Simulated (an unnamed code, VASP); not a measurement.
# SnO in two plane-wave programs

Wanted: the spread between two codes on one cell, functional and k mesh. Of the first pair: The cell is taken from a series of runs on this material, whose earlier steps may have relaxed, scaled, displaced or heated it; both programs get it as it stands.

Main program and level: unnamed code; plane waves, with VASP 6.6.1 beside it; LDA.

## (1) The starting structure

It takes space group Pmn2_1 (No. 31, orthorhombic). The conventional cell has a = 3.291 Å, b = 5.675 Å, c = 3.712 Å, α = 90.00°, β = 90.00°, γ = 90.00°. Nearest to Sn lie 3 O at 2.12 to 2.13 Å. Nearest to O lie 3 Sn at 2.12 to 2.13 Å. Farther neighbours and most contacts between anions are not listed.

## (2) VASP: relaxation of cell and atoms, LDA, pair 1

The relaxed volume is the usual yardstick between codes: in a stiff, nearly cubic crystal its relative difference is about their pressure difference at one cell divided by the bulk modulus.

Lines of VASP's logs that name or quote its potential files are left out.

Input file INCAR:

```
SYSTEM = SnO
PREC = Accurate
ENCUT = 600
EDIFF = 1E-07
NELM = 120
ISMEAR = 0
SIGMA = 0.01
LREAL = .FALSE.
ALGO = Normal
GGA = CA
NBANDS = 26
LORBIT = 11
LWAVE = .FALSE.
LCHARG = .FALSE.
ISIF = 3
IBRION = 2
NSW = 80
EDIFFG = -0.005
LASPH = .TRUE.
GGA_COMPAT = .FALSE.
NELMIN = 4
EFERMI = MIDGAP
KPAR = 2
```

Input file POSCAR:

```
SnO
1.0
    3.2910570000      0.0000000000      0.0000000000
    0.0000000000      5.6747380000      0.0000000000
    0.0000000000      0.0000000000      3.7117960000
Sn O
2 2
Direct
    0.0000000000      0.2359749472      0.5344415480
    0.4999998481      0.7640250528      0.0344415480
    0.0000000000      0.8821274216      0.7155595297
    0.4999998481      0.1178725784      0.2155595297
```

Input file KPOINTS:

```
Automatic mesh
0
Gamma
8 4 6
0 0 0
```

The projector-augmented-wave data sets are Sn_d and O (LDA family, release 64).

Run with:

```console
> mpirun -np 2 vasp_std
```

Numbers of over 12 decimals in the logs are rounded to 6 here.

The log of the run:

```text
[banner, memory and clock lines left out]
running    2 mpi-ranks, on    1 nodes
 distrk:  each k-point on    1 cores,    2 groups
 distr:  one band on    1 cores,    1 groups

 POSCAR found type information on POSCAR SnO
 POSCAR found :  2 types and       4 ions
 LDA part: xc-table for (Slater(with rela. corr.)+CA(PZ))
 , standard interpolation
 POSCAR, INCAR and KPOINTS ok, starting setup
 FFT: planning ... GRIDC
 FFT: planning ... GRID_SOFT
 FFT: planning ... GRID
 WAVECAR not read
 entering main loop
       N       E                     dE             d eps       ncg     rms          rms(c)
DAV:   1     0.447108161082E+03    0.44711E+03   -0.22298E+04  3158   0.260E+03
DAV:   2     0.398829347042E+02   -0.40723E+03   -0.39519E+03  3288   0.590E+02
DAV:   3    -0.257613280462E+02   -0.65644E+02   -0.64544E+02  3626   0.205E+02
DAV:   4    -0.289050508459E+02   -0.31437E+01   -0.31286E+01  3660   0.475E+01
DAV:   5    -0.289811123000E+02   -0.76061E-01   -0.76017E-01  3644   0.791E+00    0.116E+01
DAV:   6    -0.254504836211E+02    0.35306E+01   -0.18412E+01  5070   0.503E+01    0.527E+00
DAV:   7    -0.253678100270E+02    0.82674E-01   -0.21490E+00  3636   0.979E+00    0.252E+00
DAV:   8    -0.253237495734E+02    0.44060E-01   -0.38339E-01  4252   0.445E+00    0.822E-01
DAV:   9    -0.253076394285E+02    0.16110E-01   -0.57320E-02  4944   0.269E+00    0.215E-01
DAV:  10    -0.253085647832E+02   -0.92535E-03   -0.86418E-03  4554   0.888E-01    0.148E-01
DAV:  11    -0.253080828296E+02    0.48195E-03   -0.18769E-03  4772   0.454E-01    0.241E-02
DAV:  12    -0.253081110335E+02   -0.28204E-04   -0.32374E-04  3244   0.108E-01    0.274E-02
DAV:  13    -0.253081052317E+02    0.58019E-05   -0.24112E-05  4406   0.556E-02    0.813E-03
DAV:  14    -0.253081053469E+02   -0.11524E-06   -0.16476E-06  3770   0.110E-02    0.303E-03
DAV:  15    -0.253081052570E+02    0.89870E-07   -0.68001E-07  3494   0.799E-03
   1 F= -.25308105E+02 E0= -.25308105E+02  d E =-.253081E+02
[... from here on, the cycles between the ionic steps are left out ...]
   2 F= -.25308027E+02 E0= -.25308027E+02  d E =0.781697E-04
   3 F= -.25308611E+02 E0= -.25308611E+02  d E =-.505547E-03
   5 F= -.25308973E+02 E0= -.25308973E+02  d E =-.361907E-03
   6 F= -.25309086E+02 E0= -.25309086E+02  d E =-.112849E-03
   7 F= -.25309141E+02 E0= -.25309141E+02  d E =-.168770E-03
   8 F= -.25309150E+02 E0= -.25309150E+02  d E =-.176910E-03
   9 F= -.25309210E+02 E0= -.25309210E+02  d E =-.598870E-04
  10 F= -.25309236E+02 E0= -.25309236E+02  d E =-.866038E-04
  11 F= -.25309237E+02 E0= -.25309237E+02  d E =-.873130E-04
  12 F= -.25309253E+02 E0= -.25309253E+02  d E =-.162164E-04
  13 F= -.25309258E+02 E0= -.25309258E+02  d E =-.208877E-04
  14 F= -.25309269E+02 E0= -.25309269E+02  d E =-.112039E-04
 ZBRENT: can't locate minimum, use default step
 trial-energy change:   -0.000011  1 .order   -0.000011   -0.000012   -0.000010
 step:   1.0342(harm=  1.5967)  dis= 0.00110  next Energy=   -25.309295 (dE=-0.375E-04)
 bond charge predicted
       N       E                     dE             d eps       ncg     rms          rms(c)
DAV:   1    -0.253093192601E+02   -0.50240E-04   -0.17074E-02  3164   0.916E-01    0.534E-02
DAV:   2    -0.253093201162E+02   -0.85604E-06   -0.63023E-04  3966   0.280E-01    0.299E-02
DAV:   3    -0.253092936553E+02    0.26461E-04   -0.35420E-05  4502   0.725E-02    0.110E-02
DAV:   4    -0.253092912385E+02    0.24168E-05   -0.11039E-05  4532   0.311E-02    0.230E-03
DAV:   5    -0.253092912958E+02   -0.57262E-07   -0.10653E-06  3272   0.966E-03    0.132E-03
DAV:   6    -0.253092912845E+02    0.11249E-07   -0.39397E-08  1568   0.227E-03
  15 F= -.25309291E+02 E0= -.25309291E+02  d E =-.334626E-04
 curvature:  -1.88 expect dE=-0.167E-04 dE for cont linesearch -0.444E-05
 trial: gam=-0.02763 g(F)=  0.278E-05 g(S)=  0.608E-05 ort = 0.178E-04 (trialstep = 0.414E+00)
 search vector abs. value=  0.798E-05
 reached required accuracy - stopping structural energy minimisation
```

OUTCAR, selected parts (step 2):

```text
ion  position               nearest neighbor table
   1  0.000  0.236  0.534-   3 2.12   4 2.13   4 2.13   2 3.65   2 3.65   2 3.65   2 3.65
   2  0.500  0.764  0.034-   4 2.12   3 2.13   3 2.13   1 3.65   1 3.65   1 3.65   1 3.65
   3  0.000  0.882  0.716-   1 2.12   2 2.13   2 2.13
   4  0.500  0.118  0.216-   2 2.12   1 2.13   1 2.13

  LATTYP: Found a simple orthorhombic cell.
 ALAT       =     3.2910570000
 B/A-ratio  =     1.1278431215
 C/A-ratio  =     1.7242904027

 Subroutine GETGRP returns: Found  4 space group operations
 (whereof  2 operations were pure point group operations)

The static configuration has the point symmetry C_1h.
 The point group associated with its full space group is C_2v.

 Found     60 irreducible k-points:

   k-points           NKPTS =     60   k-points in BZ     NKDIM =     60   number of bands    NBANDS=     26

   dimension x,y,z NGX =    28 NGY =   48 NGZ =   30
   dimension x,y,z NGXF=    56 NGYF=   96 NGZF=   60

   ENCUT  =  600.0 eV  44.10 Ry    6.64 a.u.   6.57 11.33  7.41*2*pi/ulx,y,z

   NELECT =      40.0000    total number of electrons

 k-points in reciprocal lattice and weights: Automatic mesh
   0.00000000  0.00000000  0.00000000       0.005
   0.12500000  0.00000000  0.00000000       0.010
   0.25000000  0.00000000  0.00000000       0.010
   0.37500000  0.00000000  0.00000000       0.010
   0.50000000  0.00000000  0.00000000       0.005
   0.00000000  0.25000000  0.00000000       0.010
   0.12500000  0.25000000  0.00000000       0.021
   0.25000000  0.25000000  0.00000000       0.021
   0.37500000  0.25000000  0.00000000       0.021
[...]
0.37500000  0.50000000  0.50000000       0.010
   0.50000000  0.50000000  0.50000000       0.005

 average (electrostatic) potential at core
       1 -99.7285       2 -99.7285       3 -69.8919       4 -69.8919

 E-fermi :   6.8952

 k-point     1 :       0.0000    0.0000    0.0000
  band No.  band energies     occupation
    ...
     16       1.9443      2.00000
     17       2.2605      2.00000
     18       3.4638      2.00000
     19       3.9078      2.00000
     20       6.3305      2.00000
     21       9.5500      0.00000
     22       9.9649      0.00000
     23      12.8241      0.00000
     24      12.9440      0.00000
     25      14.2415      0.00000
    ...

 k-point     2 :       0.1250    0.0000    0.0000
  band No.  band energies     occupation
    ...
     16       1.8111      2.00000
     17       2.4033      2.00000
     18       3.6381      2.00000
     19       3.8840      2.00000
     20       6.2837      2.00000
     21       9.7616      0.00000
     22      10.1995      0.00000
     23      12.4810      0.00000
     24      12.7659      0.00000
     25      13.4495      0.00000
    ...

 k-point     3 :       0.2500    0.0000    0.0000
  band No.  band energies     occupation
    ...
     16       1.6856      2.00000
     17       2.7229      2.00000
     18       3.7525      2.00000
     19       4.0439      2.00000
     20       6.0725      2.00000
     21       9.9779      0.00000
     22       9.9792      0.00000
     23      11.6681      0.00000
     24      11.7802      0.00000
     25      13.6925      0.00000
    ...

  Total       -0.0024231      0.0197402     -0.0104386      0.0000000      0.0000000      0.0000000
  in kB       -0.0564987      0.4602746     -0.2433939      0.0000000      0.0000000      0.0000000
  external PRESSURE =       0.0534607 kB  Pullay stress =       0.0000000 kB

  energy-cutoff  :      600.00
  volume of cell :       68.71
      direct lattice vectors                 reciprocal lattice vectors
     3.293877853  0.000000000  0.000000000     0.303593529  0.000000000  0.000000000
     0.000000000  5.663111000  0.000000000     0.000000000  0.176581388  0.000000000
     0.000000000  0.000000000  3.683677773     0.000000000  0.000000000  0.271467827

 POSITION                                       TOTAL-FORCE (eV/Angst)
 -----------------------------------------------------------------------------------
      0.00000      1.34660      1.97675         0.000000     -0.003326      0.000435
      1.64694      4.31651      0.13491         0.000000      0.003326      0.000435
      0.00000      4.99023      2.62785         0.000000     -0.004168     -0.000435
      1.64694      0.67288      0.78601         0.000000      0.004168     -0.000435
 -----------------------------------------------------------------------------------
    total drift:                                0.000775     -0.000306      0.000671

  FREE ENERGIE OF THE ION-ELECTRON SYSTEM (eV)
  ---------------------------------------------------
  free  energy   TOTEN  =       -25.3092912845 eV

  energy  without entropy=      -25.3092912845  energy(sigma->0) =      -25.30929128

 reached required accuracy - stopping structural energy minimisation

 total charge
# of ion       s       p       d       tot
------------------------------------------
    1        1.285   0.846  10.082  12.214
    2        1.285   0.846  10.082  12.214
    3        1.562   3.417   0.000   4.979
    4        1.562   3.417   0.000   4.979
--------------------------------------------------
tot          5.695   8.526  20.165  34.386

[... 3 further parts left out ...]
```

CONTCAR:

```
SnO
   1.00000000000000
     3.2938778527991039    0.0000000000000000    0.0000000000000000
     0.0000000000000000    5.6631110004547729    0.0000000000000000
     0.0000000000000000    0.0000000000000000    3.6836777729152401
  Sn              O
     2     2
Direct
     0.0000000000000000    0.2377838181810222    0.5366249232726755
     0.4999998481000034    0.7622161818189779    0.0366249232726755
     0.0000000000000000    0.8811819781577910    0.7133761544273231
     0.4999998481000034    0.1188180218422091    0.2133761544273231
```

The run keeps the 4 symmetry operations of its start, so it cannot find a distortion of lower symmetry.

## (3) the unnamed code: relaxation of cell and atoms, LDA, pair 1

The unnamed code runs on its default PAW (the set named soft_2) files.

The same cell, functional (in two slightly different forms) and mesh now go to the unnamed code, which takes its cutoff from its data sets.

Input file input.yaml:

```yaml
crystal:
  lattice:
    - [3.2910568014, 0.0, 0.0]
    - [0.0, 5.6747381384, 0.0]
    - [0.0, 0.0, 3.711796254]
  atoms:
    - { symbol: Sn, position: [0.0, 0.2359749901, 0.5344415838] }
    - { symbol: Sn, position: [0.5, 0.7640250099, 0.0344415838] }
    - { symbol: O, position: [0.0, 0.882127454, 0.7155594162] }
    - { symbol: O, position: [0.5, 0.117872546, 0.2155594162] }
kpoints:
  mp_grid: { grid: [8, 4, 6] }
hamiltonian:
  xc: lda
scf:
  occupations: { method: fixed }
output:
  forces: true
  stress: true
  eigenvalues: true
relax:
  adjacent_minimum: "off"
  f_tol: 0.001
  max_steps: 60
  cell: { stress_tol: 0.01 }
```

Run with:

```console
> dft run input.yaml --threads 4 --pin off --max-ram 9216MiB --backend cpu --events-out ev --progress --plain --runs-dir out
```

The log of the run:

```text
Engine: dft, x86_64-unknown-linux-gnu
Pseudopotentials: kind: paw
Pseudopotential: Sn, paw, valence charge 14, recommended cutoff 420 eV (normal), Sn.paw
Pseudopotential: O, paw, valence charge 6, recommended cutoff 420 eV (normal), O.paw
Functional definition: SPW92
  exchange = slater_x
  correlation = pw_c
Crystal: 4 atoms, lattice volume = 69.321 Å³
Basis set: ecut = 420 eV, 1377 PW (Γ)
Bands: 24, of which v1, the nominal top of the filled ones, is band 20 counted from 1 (19 counted from 0)
Symmetry: 4 space group operations
Space group: Pmn21 (ITA 31), of the structure as read, at distance tolerance 4.1e-5 Å
k-points: 60 of 192 (time reversal used)
Non-local potential: Sn, projectors of the file, l = 0: 2, l = 1: 2, l = 2: 2, l = 3: 2
Non-local potential: O, projectors of the file, l = 0: 2, l = 1: 2, l = 2: 1
PAW form: soft (Blöchl's): semilocal exchange-correlation on the pseudo side does not see the compensation charge
PAW frozen core: Sn, regenerated for the run's functional, and the local potential with it (the file was generated under x = pbe(κ = 0.804, μ = 0.219515), c = pbe(β = 0.066725))
PAW frozen core: O, regenerated for the run's functional, and the local potential with it (the file was generated under x = pbe(κ = 0.804, μ = 0.219515), c = pbe(β = 0.066725))
PAW one-centre angular grid: Sn, 590 points (default); XC on 64 Gauss nodes
PAW one-centre angular grid: O, 110 points (default); XC on 64 Gauss nodes
Initial density: superposition of atomic densities (neutral atoms: chi_scale 0, normalization atom), corrected by the library's trained network
Initial wavefunctions: pseudopotential atomic-orbital guess
Functional: x = slater, c = lda
SCF iter   1: F=—  HF=-12869.445885 eV  |F-HF|=—  |Δ(HF+E_count)|=         —  Δρ=1.67e-2  dr2=1.80e-1  ethr=1.77e-3  ⟨swp⟩=5.0  Hψ=5556  notcnv=0  defer=119
preconditioner: auto → none  [insulator: Δε(μ)=1.069 eV  Ē_g=17.834 eV  n_scr=16 (ndim 8)  ℏωp=28.2 eV  f_vac=0.000  ε∞_Penn≈3.5]
SCF iter   2: F=—  HF=-12869.445900 eV  |F-HF|=—  |Δ(HF+E_count)|=   1.43e-5  Δρ=1.63e-2  dr2=1.91e-1  ethr=4.50e-4  ⟨swp⟩=2.2  Hψ=2655  notcnv=0  defer=120
SCF iter   3: F=—  HF=-12869.403636 eV  |F-HF|=—  |Δ(HF+E_count)|=   4.23e-2  Δρ=2.44e-3  dr2=2.18e-3  ethr=4.50e-4  ⟨swp⟩=2.0  Hψ=1981  notcnv=0  defer=120
SCF iter   4: F=—  HF=-12869.403119 eV  |F-HF|=—  |Δ(HF+E_count)|=   5.16e-4  Δρ=6.50e-4  dr2=2.01e-4  ethr=5.45e-6  ⟨swp⟩=2.0  Hψ=2902  notcnv=0  defer=120
SCF iter   5: F=—  HF=-12869.403061 eV  |F-HF|=—  |Δ(HF+E_count)|=   5.87e-5  Δρ=1.54e-4  dr2=1.04e-5  ethr=5.04e-7  ⟨swp⟩=2.4  Hψ=2314  notcnv=0  defer=120
SCF iter   6: F=—  HF=-12869.403059 eV  |F-HF|=—  |Δ(HF+E_count)|=   2.29e-6  Δρ=2.77e-5  dr2=5.67e-7  ethr=2.61e-8  ⟨swp⟩=2.1  Hψ=1974  notcnv=0  defer=1
SCF iter   7: F=-12869.403058 eV  HF=-12869.403058 eV  |F-HF|=1.32e-8  |Δ(HF+E_count)|=   1.08e-7  Δρ=8.38e-6  dr2=3.17e-8  ethr=2.50e-10  ⟨swp⟩=7.9  Hψ=7572  notcnv=0
SCF 1 converged in 7 iterations: F = -12869.403058 eV  dr2 = 3.17e-8
  greatest PAW one-centre occupation: 0.994 electrons in one spin orbital (limit 2), on the Sn atom at site 0 (counted from 0), in its partial waves of l = 2
relax step   1: F+E_penalty+E_count = -12869.40305840 eV  Δ(F+E_penalty+E_count) = +0.000e0 eV  max|allowed force component| = 1.268e-3 eV/Å  Δτ_max = 0.0000 Å  P = +0.000 GPa  Ω = 69.321 Å³  (7 SCF iters, dr2 threshold 1.00e-7 eV, accepted)
[...]
relax step   4: F+E_penalty+E_count = -12869.40308518 eV  Δ(F+E_penalty+E_count) = -4.064e-5 eV  max|allowed force component| = 9.929e-4 eV/Å  Δτ_max = 0.0002 Å  P = +0.004 GPa  Ω = 69.318 Å³  energy of the carried Pulay correction = +3.888e-5 eV  (6 SCF iters, dr2 threshold 3.30e-10 eV, accepted)
[...]
relax step   5: F+E_penalty+E_count = -12869.40302580 eV  Δ(F+E_penalty+E_count) = +5.939e-5 eV  max|allowed force component| = 1.009e-3 eV/Å  Δτ_max = 0.0000 Å  P = +0.003 GPa  Ω = 69.318 Å³  stress off target by 5.19e-3 GPa  SCF on the basis re-selected at this cell (its energy is not comparable with the rows above)  (7 SCF iters)
[...]
relax step   6: F+E_penalty+E_count = -12869.40302613 eV  Δ(F+E_penalty+E_count) = -3.307e-7 eV  max|allowed force component| = 9.870e-4 eV/Å  Δτ_max = 0.0004 Å  P = +0.001 GPa  Ω = 69.318 Å³  (6 SCF iters, dr2 threshold 6.36e-11 eV, accepted)
[...]
relax step   7: F+E_penalty+E_count = -12869.40302613 eV  Δ(F+E_penalty+E_count) = -1.819e-12 eV  max|allowed force component| = 9.865e-4 eV/Å  Δτ_max = 0.0000 Å  P = +0.001 GPa  Ω = 69.318 Å³  stress off target by 6.95e-3 GPa  SCF on the basis re-selected at this cell (its energy is not comparable with the rows above)  (5 SCF iters)
basis re-selected at this cell: Δ(F+E_penalty+E_count) = -1.819e-12 eV, ΔP = -0.000 GPa vs the last step (what re-selecting the basis moved, of the pressure what is left beyond the Pulay correction that the steps carried, after the strain that the cell walked since its last selection, with what the two solves' SCF thresholds leave and, on support functions, any second-order correction that the steps lacked; it is no  [...]
SCF converged after 5 iterations
Free energy (F): -12869.403026 eV
Harris-Foulkes:  -12869.403026 eV  (|F-HF|=1.09e-11)
Internal energy: -12869.403026 eV  (E = F + TS)
E sigma→0 (E₀):  -12869.403026 eV
Fermi energy:    8.970961 eV
--- Per-component energies (eV) ---
  E_band       = -193.251814
  E_kinetic    = 724.415775
  E_local      = -2681.179546  (includes V_loc(G=0)·N_el)
  E_nonlocal   = 44.645801
  E_hartree    = 1442.652454
  E_xc         = -903.437170
  E_vxc        = -384.064246  (∫ρ·V_xc dr)
  E_paw        = -8283.256507  (= ΣΔE_a)
  E_vpaw       = -782.379415  (= ΣTr[D̂ρ^β])
  E_aug_tail   = 0.004914  (compensation charges beyond the density's cutoff)
  E_ewald      = -3214.292385
  E_core_change = 1.043639  (= ΣΔE_core)
  E_smearing   = -0.000000  (= −TS)
  E_closure    = -0.000000  (closes the sum)
  Σ components = -12869.403026   (vs F -12869.403026, Δ=0.00e0)
--- Forces (eV/Å), atoms counted from 1 ---
  atom   1  Sn    -0.00000000     0.00098652     0.00023289
  atom   2  Sn     0.00000000    -0.00098652     0.00023289
  atom   3  O      0.00000000     0.00057295    -0.00023329
  atom   4  O     -0.00000000    -0.00057295    -0.00023329
  max |Σ_I F_I| component: 7.92e-7 eV/Å
--- Stress (GPa, compression-positive) ---
        0.001986       0.000000       0.000000
        0.000000       0.006950       0.000000
        0.000000       0.000000      -0.005505
  P = ⅓ Tr σ = 0.0011 GPa (0.011 kbar)
--- Band table (eV; the first three rows and the last of 60) ---
  k-point 0: bands = [... 16 lower, 4.9328, 6.1247, 6.5786, 8.9710, 12.2259, 12.5775, 15.4764, 15.5554]
  k-point 1: bands = [... 16 lower, 5.1199, 6.0768, 6.9919, 8.6073, 12.0955, 12.4653, 14.2978, 15.5229]
  k-point 2: bands = [... 16 lower, 5.3901, 5.8956, 7.4427, 7.7854, 11.4502, 12.1126, 13.7502, 15.4291]
  k-point 59: bands = [... 16 lower, 4.8366, 4.8366, 8.3931, 8.3931, 11.3075, 11.3075, 13.1848, 13.1848]
--- Relaxed structure (4 steps of the walk, 4 accepted, 3 SCFs on fresh bases) ---
  F+E_penalty+E_count = -12869.40302613 eV   max|allowed force component| = 9.865e-4 eV/Å   (the final SCF, on the basis selected at the relaxed cell)
  cell:  # Å, volume = 69.3185 Å³
    - [3.291924, 0.0, 0.0]
    - [0.0, 5.676645, 0.0]
    - [0.0, 0.0, 3.709432]
  atoms:
    - { symbol: Sn, position: [0, 0.235907, 0.534521] }
    - { symbol: Sn, position: [0.5, 0.764093, 0.034521] }
    - { symbol: O, position: [0, 0.882134, 0.715480] }
    - { symbol: O, position: [0.5, 0.117866, 0.215480] }
```

Elapsed: 5.4 s, on 4 threads of AMD EPYC 9R45 (Zen 5), shared host; peak memory 0.6 GiB.

In the SCF lines HF is the Harris–Foulkes energy and dr2 the Hartree energy of the density residual, in eV; the loop may stop once dr2 is under the threshold and the program's other checks hold. Hψ counts applications of the Hamiltonian.

## (4) Comparison

Known differences besides the potentials themselves: the two LDA forms differ slightly; fixed occupations in the unnamed code, narrow Gaussian smearing in VASP; the cutoff is 420 eV in the unnamed code and 600 eV in VASP; VASP's log shows a relativistic correction to its local exchange, the unnamed code's none; the unnamed code adds a Pulay correction to the stress that steers its cell, VASP none. Total energies have different zeros and are not compared.

The two programs side by side:

```tsv
quantity	unnamed code	VASP	difference
volume (Å³)	69.32	68.71	+0.88 %
edge a after relaxation, in the typed setting (Å)	3.292	3.294	-0.06 %
edge b after relaxation, in the typed setting (Å)	5.677	5.663	+0.24 %
edge c after relaxation, in the typed setting (Å)	3.709	3.684	+0.70 %
```

(Continued in part 2 of 2.)

[Lines on the potential files, build, host, timing and source positions are cut from VASP's logs without a mark.]

[Logs are printed without paths, hosts, clocks, repeated set-up lines and the standing remarks that a program may print on its own settings, such as how far it seeks lower states.]

[Hosts, paths, dates, database ids (printed as entryN), source tags and the programs' standing remarks are cut or masked in the printed files.]

[VASP runs that did not converge can be left out without a line of their own.]
